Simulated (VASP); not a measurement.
# La3In (Pm-3m) in VASP: further runs, part 4 of 4

VASP 6.6.1. The steps go on from the part before.

**6. Electric field gradients, PBEsol (33.54 Å³/atom)**

This run uses another cell than the first one, of 33.54 Å³/atom.

Input file INCAR:

```
SYSTEM = La3In
PREC     = Accurate       ! precision mode
ENCUT    = 520            ! plane-wave cutoff, eV
EDIFF    = 1E-8           ! SCF threshold, eV
ISMEAR   = -1             ! smearing method
SIGMA    = 0.05           ! smearing width, eV
LREAL    = .False.        ! projectors in reciprocal space
LASPH    = .True.         ! aspherical terms in the spheres
NELM     = 80             ! most SCF steps
ALGO     = Normal         ! electronic algorithm
ISIF     = 2              ! what is computed and relaxed
LWAVE    = .False.        ! write WAVECAR
LCHARG   = .False.        ! write CHGCAR
GGA      = PS             ! functional
LEFG     = .True.       
NBANDS   = 31             ! bands
```

Input file KPOINTS:

```
regular mesh
0
Gamma
  7 7 7
  0 0 0
```

Input file POSCAR:

```
La3In
1.0
    5.1190791272      0.0000000000      0.0000000000
    0.0000000000      5.1190791272      0.0000000000
    0.0000000000      0.0000000000      5.1190791272
La In
3 1
Direct
    0.0000000000      0.5000000000      0.5000000000
    0.5000000000      0.0000000000      0.5000000000
    0.5000000000      0.5000000000      0.0000000000
    0.0000000000      0.0000000000      0.0000000000
```

Potentials or basis: VASP PAW PBE potentials, release 64 (La, In_d).

Started as:

```bash
> cat potpaw_PBE.64/La/POTCAR potpaw_PBE.64/In_d/POTCAR > POTCAR
> mpirun -np 1 vasp_std > vasp.out
```

OUTCAR:

```text
SYSTEM = La3In
   PREC = Accurate
   ENCUT = 520
   EDIFF = 1E-8
   ISMEAR = -1
   LREAL = .False.
   LASPH = .True.
   NELM = 80
   ISIF = 2
   GGA = PS

 ion  position               nearest neighbor table
   1  0.000  0.500  0.500-   2 3.62   3 3.62   4 3.62   3 3.62   4 3.62   2 3.62   4 3.62   4 3.62
                             2 3.62   3 3.62   3 3.62   2 3.62
   2  0.500  0.000  0.500-   1 3.62   3 3.62   4 3.62   3 3.62   4 3.62   1 3.62   3 3.62   3 3.62
                             1 3.62   4 3.62   4 3.62   1 3.62
   3  0.500  0.500  0.000-   1 3.62   2 3.62   4 3.62   1 3.62   2 3.62   2 3.62   4 3.62   2 3.62
                             1 3.62   4 3.62   1 3.62   4 3.62
   4  0.000  0.000  0.000-   1 3.62   2 3.62   3 3.62   1 3.62   2 3.62   1 3.62   3 3.62   1 3.62
                             2 3.62   3 3.62   2 3.62   3 3.62

  LATTYP: Found a simple cubic cell.
 ALAT       =     5.1190791272

  Lattice vectors:

 A1 = (   5.1190791272,   0.0000000000,   0.0000000000)
 A2 = (   0.0000000000,   5.1190791272,   0.0000000000)
 A3 = (   0.0000000000,   0.0000000000,   5.1190791272)

Analysis of symmetry for initial positions (statically):
=====================================================================
 Subroutine PRICEL returns:
 Original cell was already a primitive cell.

 Routine SETGRP: Setting up the symmetry group for a
 simple cubic supercell.

 Subroutine GETGRP returns: Found 48 space group operations
 (whereof 48 operations were pure point group operations)
 out of a pool of 48 trial point group operations.

The static configuration has the point symmetry O_h .

Analysis of symmetry for dynamics (positions and initial velocities):
[... 847 lines left out ...]
  FORCE on cell =-STRESS in cart. coord.  units (eV):
  Direction    XX          YY          ZZ          XY          YZ          ZX
  --------------------------------------------------------------------------------------
  -------------------------------------------------------------------------------------
  Total       -2.7490612     -2.7490612     -2.7490612     -0.0000000     -0.0000000      0.0000000
  in kB      -32.8336724    -32.8336724    -32.8336724     -0.0000000     -0.0000000      0.0000000
  external PRESSURE =     -32.8336724 kB  Pullay stress =       0.0000000 kB

 VOLUME and BASIS-vectors are now :
 -----------------------------------------------------------------------------
  energy-cutoff  :      520.00
  volume of cell :      134.15
      direct lattice vectors                 reciprocal lattice vectors
     5.119079127  0.000000000  0.000000000     0.195347635  0.000000000  0.000000000
     0.000000000  5.119079127  0.000000000     0.000000000  0.195347635  0.000000000
     0.000000000  0.000000000  5.119079127     0.000000000  0.000000000  0.195347635

 POSITION                                       TOTAL-FORCE (eV/Angst)
 -----------------------------------------------------------------------------------
      0.00000      2.55954      2.55954         0.000000      0.000000      0.000000
      2.55954      0.00000      2.55954         0.000000      0.000000      0.000000
      2.55954      2.55954      0.00000         0.000000      0.000000      0.000000
      0.00000      0.00000      0.00000         0.000000      0.000000      0.000000
 -----------------------------------------------------------------------------------
    total drift:                                0.000000     -0.000000     -0.000000

  FREE ENERGIE OF THE ION-ELECTRON SYSTEM (eV)
  ---------------------------------------------------
  free  energy   TOTEN  =       -20.2336386734 eV

  energy  without entropy=      -20.1858742256  energy(sigma->0) =      -20.20975645

 Electric field gradients (V/A^2)
---------------------------------------------------------------------
 ion       V_xx      V_yy      V_zz      V_xy      V_xz      V_yz
---------------------------------------------------------------------
   1     125.942   -62.971   -62.971    -0.000     0.000     0.000
   2     -62.971   125.942   -62.971     0.000     0.000    -0.000
   3     -62.971   -62.971   125.942     0.000     0.000     0.000
   4       0.000     0.000    -0.000     0.000     0.000     0.000
---------------------------------------------------------------------

 Electric field gradients after diagonalization (V/A^2)
 (convention: |V_zz| > |V_xx| > |V_yy|)
----------------------------------------------------------------------
 ion       V_xx      V_yy      V_zz     asymmetry (V_yy - V_xx)/ V_zz
----------------------------------------------------------------------
   1     -62.971   -62.971   125.942       0.000
   2     -62.971   -62.971   125.942       0.000
   3     -62.971   -62.971   125.942       0.000
   4      -0.000     0.000     0.000       1.430
----------------------------------------------------------------------

           NMR quadrupolar parameters

 Cq : quadrupolar parameter    Cq=e*Q*V_zz/h
 eta: asymmetry parameters     (V_yy - V_xx)/ V_zz
 Q  : nuclear electric quadrupole moment in mb (millibarn)
----------------------------------------------------------------------
 ion       Cq(MHz)       eta       Q (mb)
----------------------------------------------------------------------
   1       0.305       0.000       1.000
   2       0.305       0.000       1.000
   3       0.305       0.000       1.000
   4       0.000       1.430       1.000
----------------------------------------------------------------------
```

OSZICAR:

```text
N       E                     dE             d eps       ncg     rms          rms(c)
DAV:   1     0.573741616366E+03    0.57374E+03   -0.16516E+04  1240   0.210E+03
DAV:   2     0.108713995193E+03   -0.46503E+03   -0.45152E+03  1840   0.419E+02
[... 15 lines left out ...]
DAV:  18    -0.202336385599E+02   -0.34185E-06   -0.75738E-07  2168   0.690E-03    0.539E-04
DAV:  19    -0.202336384936E+02    0.66329E-07   -0.14418E-07  1888   0.294E-03    0.126E-03
DAV:  20    -0.202336386408E+02   -0.14714E-06   -0.21865E-07  1784   0.299E-03    0.143E-04
DAV:  21    -0.202336386576E+02   -0.16817E-07   -0.17206E-08  1408   0.138E-03    0.101E-04
DAV:  22    -0.202336386798E+02   -0.22258E-07   -0.40738E-09  1040   0.872E-04    0.761E-05
DAV:  23    -0.202336386734E+02    0.64547E-08   -0.20693E-09  1040   0.794E-04
   1 F= -.20233639E+02 E0= -.20209756E+02  d E =-.477644E-01
```

Run time: 2.7 min. Hardware: 1 thread of Intel Xeon Platinum 8488C (Sapphire Rapids), shared host; peak memory 0.29 GiB.

Results:

```yaml
Free_energy: -20.2336 eV
Pressure: -3.3 GPa
Band_gap_on_the_k_mesh: zero (bands 23 and 24 overlap by 0.96 eV)
Largest_electric_field_gradient_by_atom: La +125.9; In -0.0 V/Å²
```

Electric field gradients, principal values (V/Å²):
```csv
atom,least,middle,greatest (by size)
1 La,-62.971,-62.971,125.942
2 La,-62.971,-62.971,125.942
3 La,-62.971,-62.971,125.942
4 In,0.000,0.000,0.000
```

Caveat: the cell stands under tension; without QUAD_EFG the Cq values of the log hold for a quadrupole moment of 1 mb, not for the nuclei; the PAW data sets were made with another functional, which shifts forces and pressure a little; spin-orbit coupling is left out, which moves the levels of the heavy elements.

**7. Summary**

```csv
cell,gap on the mesh (eV),pressure (GPa)
"a = 5.017 Å, 4 atoms",none,-1.2
"a = 5.068 Å, 4 atoms",none,-2.3
"a = 5.119 Å, 4 atoms",none,-3.3
```

Alike in all rows: task electric field gradients; level PBEsol; potentials or basis VASP PAW PBE potentials, release 64 (La, In_d); no spin polarisation; k mesh 7 × 7 × 7; cutoff (eV) 520; smearing fermi-dirac 0.05 eV.

Caveats: the PAW data sets were made with another functional, which shifts forces and pressure a little; spin-orbit coupling is left out, which moves the levels of the heavy elements; the cell stands under tension (at least some runs).

Total energies depend on the potentials used, so only differences within one code and one set of settings carry meaning.
